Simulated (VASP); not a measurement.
# Dynamics of AlNi3 at finite temperature, part 2 of 3

Wanted: temperature and structure of AlNi3 along a short trajectory. The start is a computed cell from the Materials Project.

VASP 6.6.1; PBE, spin-polarised from a ferromagnetic start; plane waves and PAW (Ni, Al).

Still holding for the runs below: The magnetic state follows from one typed start and may not be the lowest.

So far. Step 2 (Relax the host): The run ended after 3 ionic steps, 0.032 eV below its first step, once forces and stress met EDIFFG = -0.02.

## (3) Molecular dynamics

System of this step: AlNi3. It takes space group Pm-3m (No. 221, cubic). Conventional cell: a = 3.564 Å, b = 3.564 Å, c = 3.564 Å, α = 90.00°, β = 90.00°, γ = 90.00°. Ni has 4 Al at 2.52 Å and 8 Ni at 2.52 Å nearest. Al has 12 Ni at 2.52 Å nearest. Farther neighbours are not listed.

Few k-points, a looser threshold and, at fixed cell, a modest cutoff make many steps affordable, at some cost in the accuracy of forces and more in that of pressure. The electronic smearing is set to the highest ionic temperature of the stage, and to no less than 300 K.

Contents of INCAR:

```
SYSTEM = AlNi3
PREC = Normal
ENCUT = 230
EDIFF = 1E-04
NELM = 120
ISMEAR = -1
SIGMA = 0.1379
LREAL = Auto
ALGO = Fast
GGA = PE
NBANDS = 156
ISPIN = 2
MAGMOM = 1 1 1 1 1 1 1 1 1 1 1 1 1 1 1 1 1 1 1 1 1 1 1 1 0 0 0 0 0 0 0 0
LASPH = .TRUE.
LMAXMIX = 4
LWAVE = .FALSE.
LCHARG = .FALSE.
KPAR = 4
IBRION = 0
NSW = 210
POTIM = 2
TEBEG = 1600
TEEND = 1600
ISYM = 0
ISIF = 2
NELMIN = 4
MAXMIX = 40
NBLOCK = 1
RANDOM_SEED = 954495 0 0
NWRITE = 1
MDALGO = 2
SMASS = 1
```

Contents of POSCAR:

```
AlNi3
1.0
    7.1280497996      0.0000000000      0.0000000000
    0.0000000000      7.1280497996      0.0000000000
    0.0000000000      0.0000000000      7.1280497996
Ni Al
24 8
Direct
    0.2500000000      0.2500000000      0.0000000000
    0.2500000000      0.2500000000      0.5000000000
    0.2500000000      0.7500000000      0.0000000000
    0.2500000000      0.7500000000      0.5000000000
    0.7500000000      0.2500000000      0.0000000000
    0.7500000000      0.2500000000      0.5000000000
    0.7500000000      0.7500000000      0.0000000000
    0.7500000000      0.7500000000      0.5000000000
    0.2500000000      0.0000000000      0.2500000000
    0.2500000000      0.0000000000      0.7500000000
    0.2500000000      0.5000000000      0.2500000000
    0.2500000000      0.5000000000      0.7500000000
    0.7500000000      0.0000000000      0.2500000000
    0.7500000000      0.0000000000      0.7500000000
    0.7500000000      0.5000000000      0.2500000000
    0.7500000000      0.5000000000      0.7500000000
    0.0000000000      0.2500000000      0.2500000000
    0.0000000000      0.2500000000      0.7500000000
    0.0000000000      0.7500000000      0.2500000000
    0.0000000000      0.7500000000      0.7500000000
    0.5000000000      0.2500000000      0.2500000000
    0.5000000000      0.2500000000      0.7500000000
    0.5000000000      0.7500000000      0.2500000000
    0.5000000000      0.7500000000      0.7500000000
    0.0000000000      0.0000000000      0.0000000000
    0.0000000000      0.0000000000      0.5000000000
    0.0000000000      0.5000000000      0.0000000000
    0.0000000000      0.5000000000      0.5000000000
    0.5000000000      0.0000000000      0.0000000000
    0.5000000000      0.0000000000      0.5000000000
    0.5000000000      0.5000000000      0.0000000000
    0.5000000000      0.5000000000      0.5000000000
```

Contents of KPOINTS:

```
Automatic mesh
0
Monkhorst-Pack
2 2 2
0 0 0
```

The projector-augmented-wave data sets are Ni and Al (PBE family, release 64).

On the command line:

```
$ mpirun -np 4 vasp_std
```

The log of the run:

```text
[banner, memory and clock lines left out]
running    4 mpi-ranks, on    1 nodes
 distrk:  each k-point on    1 cores,    4 groups
 distr:  one band on    1 cores,    1 groups

 POSCAR found type information on POSCAR NiAl
 POSCAR found :  2 types and      32 ions
 LDA part: xc-table for (Slater+PW92), standard interpolation
 POSCAR, INCAR and KPOINTS ok, starting setup
 FFT: planning ... GRIDC
 FFT: planning ... GRID_SOFT
 FFT: planning ... GRID
 WAVECAR not read
 prediction of wavefunctions initialized - no I/O
 entering main loop
       N       E                     dE             d eps       ncg     rms          rms(c)
DAV:   1     0.126335374480E+04    0.12634E+04   -0.65956E+04  2496   0.110E+03
DAV:   2    -0.885475046838E+02   -0.13519E+04   -0.12934E+04  2496   0.300E+02
DAV:   3    -0.203357510239E+03   -0.11481E+03   -0.10293E+03  2608   0.101E+02
DAV:   4    -0.207257366703E+03   -0.38999E+01   -0.38458E+01  2672   0.189E+01
DAV:   5    -0.207351647139E+03   -0.94280E-01   -0.94210E-01  2792   0.257E+00    0.580E+01
RMM:   6    -0.209671757383E+03   -0.23201E+01   -0.63056E+02  2496   0.967E+01    0.545E+01
RMM:   7    -0.172872284930E+03    0.36799E+02   -0.16817E+02  2496   0.539E+01    0.666E+00
RMM:   8    -0.173149442162E+03   -0.27716E+00   -0.20942E+00  2496   0.349E+00    0.476E+00
RMM:   9    -0.173528071301E+03   -0.37863E+00   -0.12113E+00  2496   0.389E+00    0.850E+00
RMM:  10    -0.173078467228E+03    0.44960E+00   -0.65811E-01  2496   0.314E+00    0.213E+00
RMM:  11    -0.173084248635E+03   -0.57814E-02   -0.18062E-01  2496   0.141E+00    0.211E+00
RMM:  12    -0.173061139953E+03    0.23109E-01   -0.56541E-02  2496   0.928E-01    0.900E-01
RMM:  13    -0.173058522376E+03    0.26176E-02   -0.15933E-02  2499   0.436E-01    0.618E-01
RMM:  14    -0.173059216956E+03   -0.69458E-03   -0.78450E-03  2497   0.314E-01    0.606E-01
RMM:  15    -0.173057133093E+03    0.20839E-02   -0.35345E-03  2496   0.224E-01    0.189E-01
RMM:  16    -0.173057258810E+03   -0.12572E-03   -0.13380E-03  2461   0.111E-01    0.172E-01
RMM:  17    -0.173057148000E+03    0.11081E-03   -0.48644E-04  1920   0.721E-02    0.795E-02
RMM:  18    -0.173057183438E+03   -0.35438E-04   -0.20715E-04  1421   0.434E-02
      1 T=  1600. E= -.16664585E+03 F= -.17305718E+03 E0= -.17211960E+03  EK= 0.64113E+01 SP= 0.00E+00 SK= 0.00E+00 mag=      0.040
 bond charge predicted
       N       E                     dE             d eps       ncg     rms          rms(c)
DAV:   1    -0.173009826376E+03    0.47322E-01   -0.31999E+01  2552   0.145E+01    0.727E-01
RMM:   2    -0.173052597287E+03   -0.42771E-01   -0.21845E-01  2496   0.196E+00    0.241E+00
RMM:   3    -0.173016092365E+03    0.36505E-01   -0.55225E-02  2496   0.916E-01    0.442E-01
RMM:   4    -0.173020773173E+03   -0.46808E-02   -0.18545E-02  2496   0.424E-01    0.101E+00
RMM:   5    -0.173013666332E+03    0.71068E-02   -0.11134E-02  2496   0.408E-01    0.197E-01
RMM:   6    -0.173014767161E+03   -0.11008E-02   -0.41054E-03  2496   0.211E-01    0.431E-01
RMM:   7    -0.173013430551E+03    0.13366E-02   -0.22014E-03  2496   0.186E-01    0.962E-02
RMM:   8    -0.173013455258E+03   -0.24707E-04   -0.39713E-04  1869   0.617E-02
      2 T=  1589. E= -.16664553E+03 F= -.17301346E+03 E0= -.17207573E+03  EK= 0.63679E+01 SP= -.75E-07 SK= 0.90E-13 mag=      0.006
[... from here on, the cycles between the ionic steps are left out ...]
      4 T=  1506. E= -.16664452E+03 F= -.17267266E+03 E0= -.17173358E+03  EK= 0.60330E+01 SP= -.50E-02 SK= 0.18E-03 mag=     -0.006
      7 T=  1262. E= -.16664183E+03 F= -.17162771E+03 E0= -.17068564E+03  EK= 0.50581E+01 SP= -.84E-01 SK= 0.12E-01 mag=      0.009
     10 T=   967. E= -.16664003E+03 F= -.17022625E+03 E0= -.16927973E+03  EK= 0.38758E+01 SP= -.40E+00 SK= 0.11E+00 mag=     -0.017
     13 T=   733. E= -.16663845E+03 F= -.16889236E+03 E0= -.16794110E+03  EK= 0.29361E+01 SP= -.12E+01 SK= 0.48E+00 mag=     -0.004
     16 T=   650. E= -.16663626E+03 F= -.16798848E+03 E0= -.16703341E+03  EK= 0.26049E+01 SP= -.25E+01 SK= 0.13E+01 mag=      0.001
     19 T=   773. E= -.16663345E+03 F= -.16760424E+03 E0= -.16664728E+03  EK= 0.30978E+01 SP= -.45E+01 SK= 0.24E+01 mag=      0.000
     22 T=  1117. E= -.16663069E+03 F= -.16747979E+03 E0= -.16652398E+03  EK= 0.44775E+01 SP= -.71E+01 SK= 0.35E+01 mag=      0.000
     25 T=  1655. E= -.16663091E+03 F= -.16713344E+03 E0= -.16618322E+03  EK= 0.66300E+01 SP= -.10E+02 SK= 0.39E+01 mag=     -0.001
     28 T=  2270. E= -.16663844E+03 F= -.16609306E+03 E0= -.16515337E+03  EK= 0.90950E+01 SP= -.13E+02 SK= 0.32E+01 mag=      0.001
     31 T=  2691. E= -.16665563E+03 F= -.16402990E+03 E0= -.16310449E+03  EK= 0.10783E+02 SP= -.15E+02 SK= 0.19E+01 mag=      0.005
     34 T=  2624. E= -.16665693E+03 F= -.16094887E+03 E0= -.16003636E+03  EK= 0.10514E+02 SP= -.17E+02 SK= 0.72E+00 mag=     -0.002
     37 T=  2289. E= -.16664157E+03 F= -.15812446E+03 E0= -.15721587E+03  EK= 0.91709E+01 SP= -.18E+02 SK= 0.20E+00 mag=     -0.006
     40 T=  2289. E= -.16664257E+03 F= -.15751509E+03 E0= -.15659748E+03  EK= 0.91720E+01 SP= -.18E+02 SK= 0.19E-01 mag=      0.009
     43 T=  2544. E= -.16665932E+03 F= -.15867202E+03 E0= -.15773849E+03  EK= 0.10193E+02 SP= -.18E+02 SK= 0.64E-01 mag=     -0.005
     46 T=  2457. E= -.16665413E+03 F= -.15947075E+03 E0= -.15852603E+03  EK= 0.98441E+01 SP= -.18E+02 SK= 0.49E+00 mag=      0.000
     49 T=  1951. E= -.16663554E+03 F= -.15923557E+03 E0= -.15829001E+03  EK= 0.78175E+01 SP= -.16E+02 SK= 0.10E+01 mag=      0.002
     52 T=  1443. E= -.16662776E+03 F= -.15882761E+03 E0= -.15788729E+03  EK= 0.57814E+01 SP= -.15E+02 SK= 0.11E+01 mag=     -0.001
     55 T=  1206. E= -.16662885E+03 F= -.15907320E+03 E0= -.15813915E+03  EK= 0.48330E+01 SP= -.13E+02 SK= 0.81E+00 mag=      0.000
     58 T=  1222. E= -.16663253E+03 F= -.16004403E+03 E0= -.15911560E+03  EK= 0.48956E+01 SP= -.12E+02 SK= 0.51E+00 mag=      0.000
     61 T=  1334. E= -.16663464E+03 F= -.16125271E+03 E0= -.16032980E+03  EK= 0.53447E+01 SP= -.11E+02 SK= 0.32E+00 mag=     -0.001
     64 T=  1405. E= -.16663380E+03 F= -.16219329E+03 E0= -.16127582E+03  EK= 0.56301E+01 SP= -.10E+02 SK= 0.21E+00 mag=      0.000
     67 T=  1399. E= -.16663068E+03 F= -.16271466E+03 E0= -.16180112E+03  EK= 0.56064E+01 SP= -.97E+01 SK= 0.14E+00 mag=     -0.000
     70 T=  1363. E= -.16662731E+03 F= -.16298320E+03 E0= -.16207067E+03  EK= 0.54624E+01 SP= -.92E+01 SK= 0.72E-01 mag=      0.000
     73 T=  1370. E= -.16662445E+03 F= -.16327746E+03 E0= -.16236240E+03  EK= 0.54882E+01 SP= -.89E+01 SK= 0.25E-01 mag=     -0.000
     76 T=  1474. E= -.16662310E+03 F= -.16384001E+03 E0= -.16291958E+03  EK= 0.59073E+01 SP= -.87E+01 SK= 0.49E-02 mag=     -0.000
     79 T=  1668. E= -.16662443E+03 F= -.16470010E+03 E0= -.16377318E+03  EK= 0.66842E+01 SP= -.86E+01 SK= 0.31E-02 mag=      0.000
     82 T=  1840. E= -.16662603E+03 F= -.16553764E+03 E0= -.16460526E+03  EK= 0.73732E+01 SP= -.85E+01 SK= 0.18E-01 mag=     -0.000
     85 T=  1871. E= -.16662416E+03 F= -.16600520E+03 E0= -.16507031E+03  EK= 0.74973E+01 SP= -.82E+01 SK= 0.69E-01 mag=      0.000
     88 T=  1765. E= -.16661993E+03 F= -.16612422E+03 E0= -.16518950E+03  EK= 0.70739E+01 SP= -.77E+01 SK= 0.14E+00 mag=     -0.000
     91 T=  1638. E= -.16661590E+03 F= -.16624335E+03 E0= -.16530909E+03  EK= 0.65647E+01 SP= -.71E+01 SK= 0.17E+00 mag=      0.000
     94 T=  1600. E= -.16661543E+03 F= -.16672222E+03 E0= -.16578713E+03  EK= 0.64105E+01 SP= -.65E+01 SK= 0.18E+00 mag=     -0.000
     97 T=  1660. E= -.16661662E+03 F= -.16761156E+03 E0= -.16667481E+03  EK= 0.66517E+01 SP= -.58E+01 SK= 0.19E+00 mag=     -0.000
    100 T=  1737. E= -.16661671E+03 F= -.16864563E+03 E0= -.16770687E+03  EK= 0.69598E+01 SP= -.52E+01 SK= 0.23E+00 mag=     -0.000
    103 T=  1741. E= -.16661538E+03 F= -.16950755E+03 E0= -.16856567E+03  EK= 0.69753E+01 SP= -.44E+01 SK= 0.30E+00 mag=      0.000
    106 T=  1637. E= -.16661332E+03 F= -.17001207E+03 E0= -.16906622E+03  EK= 0.65588E+01 SP= -.35E+01 SK= 0.36E+00 mag=     -0.000
    109 T=  1450. E= -.16661086E+03 F= -.17012469E+03 E0= -.16917508E+03  EK= 0.58101E+01 SP= -.26E+01 SK= 0.33E+00 mag=      0.000
    112 T=  1243. E= -.16660926E+03 F= -.16995810E+03 E0= -.16900638E+03  EK= 0.49819E+01 SP= -.18E+01 SK= 0.21E+00 mag=     -0.000
    115 T=  1078. E= -.16660854E+03 F= -.16968852E+03 E0= -.16873686E+03  EK= 0.43214E+01 SP= -.13E+01 SK= 0.62E-01 mag=      0.000
    118 T=   992. E= -.16660806E+03 F= -.16945904E+03 E0= -.16850908E+03  EK= 0.39764E+01 SP= -.11E+01 SK= 0.33E-03 mag=     -0.000
    121 T=   997. E= -.16660762E+03 F= -.16932859E+03 E0= -.16838094E+03  EK= 0.39964E+01 SP= -.14E+01 SK= 0.93E-01 mag=      0.000
    124 T=  1088. E= -.16660731E+03 F= -.16926196E+03 E0= -.16831652E+03  EK= 0.43595E+01 SP= -.20E+01 SK= 0.32E+00 mag=     -0.000
    127 T=  1248. E= -.16660693E+03 F= -.16916226E+03 E0= -.16821899E+03  EK= 0.50009E+01 SP= -.30E+01 SK= 0.60E+00 mag=      0.000
    130 T=  1456. E= -.16660659E+03 F= -.16893072E+03 E0= -.16798999E+03  EK= 0.58333E+01 SP= -.43E+01 SK= 0.79E+00 mag=     -0.001
    133 T=  1688. E= -.16660666E+03 F= -.16852880E+03 E0= -.16759102E+03  EK= 0.67658E+01 SP= -.57E+01 SK= 0.82E+00 mag=      0.002
    136 T=  1902. E= -.16660881E+03 F= -.16793158E+03 E0= -.16699623E+03  EK= 0.76233E+01 SP= -.70E+01 SK= 0.65E+00 mag=     -0.002
    139 T=  2010. E= -.16661152E+03 F= -.16702939E+03 E0= -.16609498E+03  EK= 0.80562E+01 SP= -.80E+01 SK= 0.40E+00 mag=      0.001
    142 T=  1941. E= -.16661079E+03 F= -.16574669E+03 E0= -.16481040E+03  EK= 0.77790E+01 SP= -.88E+01 SK= 0.20E+00 mag=     -0.001
    145 T=  1766. E= -.16660634E+03 F= -.16438003E+03 E0= -.16343969E+03  EK= 0.70784E+01 SP= -.94E+01 SK= 0.11E+00 mag=     -0.000
    148 T=  1675. E= -.16660369E+03 F= -.16353920E+03 E0= -.16259423E+03  EK= 0.67134E+01 SP= -.99E+01 SK= 0.74E-01 mag=     -0.000
    151 T=  1743. E= -.16660650E+03 F= -.16341290E+03 E0= -.16246551E+03  EK= 0.69846E+01 SP= -.10E+02 SK= 0.50E-01 mag=      0.001
    154 T=  1864. E= -.16660799E+03 F= -.16359595E+03 E0= -.16265067E+03  EK= 0.74701E+01 SP= -.10E+02 SK= 0.16E-01 mag=      0.000
    157 T=  1926. E= -.16660763E+03 F= -.16374297E+03 E0= -.16280355E+03  EK= 0.77169E+01 SP= -.11E+02 SK= 0.35E-03 mag=      0.000
    160 T=  1873. E= -.16660600E+03 F= -.16369999E+03 E0= -.16276764E+03  EK= 0.75063E+01 SP= -.10E+02 SK= 0.28E-01 mag=      0.000
    163 T=  1716. E= -.16660288E+03 F= -.16344009E+03 E0= -.16251445E+03  EK= 0.68771E+01 SP= -.10E+02 SK= 0.69E-01 mag=     -0.000
    166 T=  1528. E= -.16660030E+03 F= -.16310469E+03 E0= -.16218452E+03  EK= 0.61244E+01 SP= -.97E+01 SK= 0.76E-01 mag=      0.000
    169 T=  1398. E= -.16659808E+03 F= -.16291872E+03 E0= -.16200201E+03  EK= 0.56036E+01 SP= -.93E+01 SK= 0.43E-01 mag=      0.000
    172 T=  1394. E= -.16659705E+03 F= -.16310525E+03 E0= -.16218912E+03  EK= 0.55853E+01 SP= -.91E+01 SK= 0.12E-01 mag=     -0.000
    175 T=  1518. E= -.16659787E+03 F= -.16369518E+03 E0= -.16277631E+03  EK= 0.60818E+01 SP= -.90E+01 SK= 0.14E-02 mag=     -0.000
    178 T=  1675. E= -.16659876E+03 F= -.16437698E+03 E0= -.16345237E+03  EK= 0.67132E+01 SP= -.89E+01 SK= 0.15E-02 mag=      0.000
    181 T=  1768. E= -.16659736E+03 F= -.16485789E+03 E0= -.16392690E+03  EK= 0.70857E+01 SP= -.88E+01 SK= 0.10E-01 mag=      0.000
    184 T=  1772. E= -.16659540E+03 F= -.16511013E+03 E0= -.16417436E+03  EK= 0.70990E+01 SP= -.86E+01 SK= 0.35E-01 mag=     -0.000
    187 T=  1717. E= -.16659318E+03 F= -.16525640E+03 E0= -.16431914E+03  EK= 0.68798E+01 SP= -.83E+01 SK= 0.66E-01 mag=      0.000
    190 T=  1646. E= -.16659108E+03 F= -.16541226E+03 E0= -.16447591E+03  EK= 0.65959E+01 SP= -.79E+01 SK= 0.88E-01 mag=     -0.000
    193 T=  1593. E= -.16658883E+03 F= -.16565866E+03 E0= -.16472395E+03  EK= 0.63833E+01 SP= -.74E+01 SK= 0.94E-01 mag=     -0.000
    196 T=  1585. E= -.16658703E+03 F= -.16607738E+03 E0= -.16514384E+03  EK= 0.63518E+01 SP= -.70E+01 SK= 0.90E-01 mag=     -0.000
    199 T=  1631. E= -.16658597E+03 F= -.16671337E+03 E0= -.16578049E+03  EK= 0.65363E+01 SP= -.65E+01 SK= 0.92E-01 mag=      0.000
    202 T=  1706. E= -.16658563E+03 F= -.16751005E+03 E0= -.16657765E+03  EK= 0.68357E+01 SP= -.60E+01 SK= 0.11E+00 mag=     -0.000
    205 T=  1757. E= -.16658562E+03 F= -.16831323E+03 E0= -.16738134E+03  EK= 0.70392E+01 SP= -.55E+01 SK= 0.16E+00 mag=      0.000
    208 T=  1724. E= -.16658419E+03 F= -.16890370E+03 E0= -.16797192E+03  EK= 0.69095E+01 SP= -.48E+01 SK= 0.22E+00 mag=     -0.000
    209 T=  1690. E= -.16658333E+03 F= -.16902544E+03 E0= -.16809370E+03  EK= 0.67739E+01 SP= -.46E+01 SK= 0.24E+00 mag=      0.000
 bond charge predicted
 prediction of wavefunctions
       N       E                     dE             d eps       ncg     rms          rms(c)
DAV:   1    -0.169107176703E+03   -0.81747E-01   -0.15985E-02  4720   0.225E+00    0.617E-02
RMM:   2    -0.169107573061E+03   -0.39636E-03   -0.36206E-03  2496   0.215E-01    0.674E-02
RMM:   3    -0.169107596854E+03   -0.23793E-04   -0.52134E-04  2191   0.776E-02    0.226E-02
RMM:   4    -0.169107607592E+03   -0.10739E-04   -0.12788E-04  1335   0.359E-02
    210 T=  1646. E= -.16658235E+03 F= -.16910761E+03 E0= -.16817584E+03  EK= 0.65973E+01 SP= -.43E+01 SK= 0.25E+00 mag=      0.000
 bond charge predicted
 prediction of wavefunctions
 wavefunctions rotated
```

Elapsed: 1.7 h, on 4 MPI ranks of AMD EPYC 7R43, shared host; peak memory 1.6 GiB.

(Continued in part 3 of 3.)

[Lines on the potential files, build, host, timing and source positions are cut from VASP's logs without a mark.]

[Logs are printed without paths, hosts, clocks, repeated set-up lines and the standing remarks that a program may print on its own settings, such as how far it seeks lower states.]

[Hosts, paths, dates, database ids (printed as entryN), source tags and the programs' standing remarks are cut or masked in the printed files.]

[Runs that stopped without an error message from VASP are left out.]
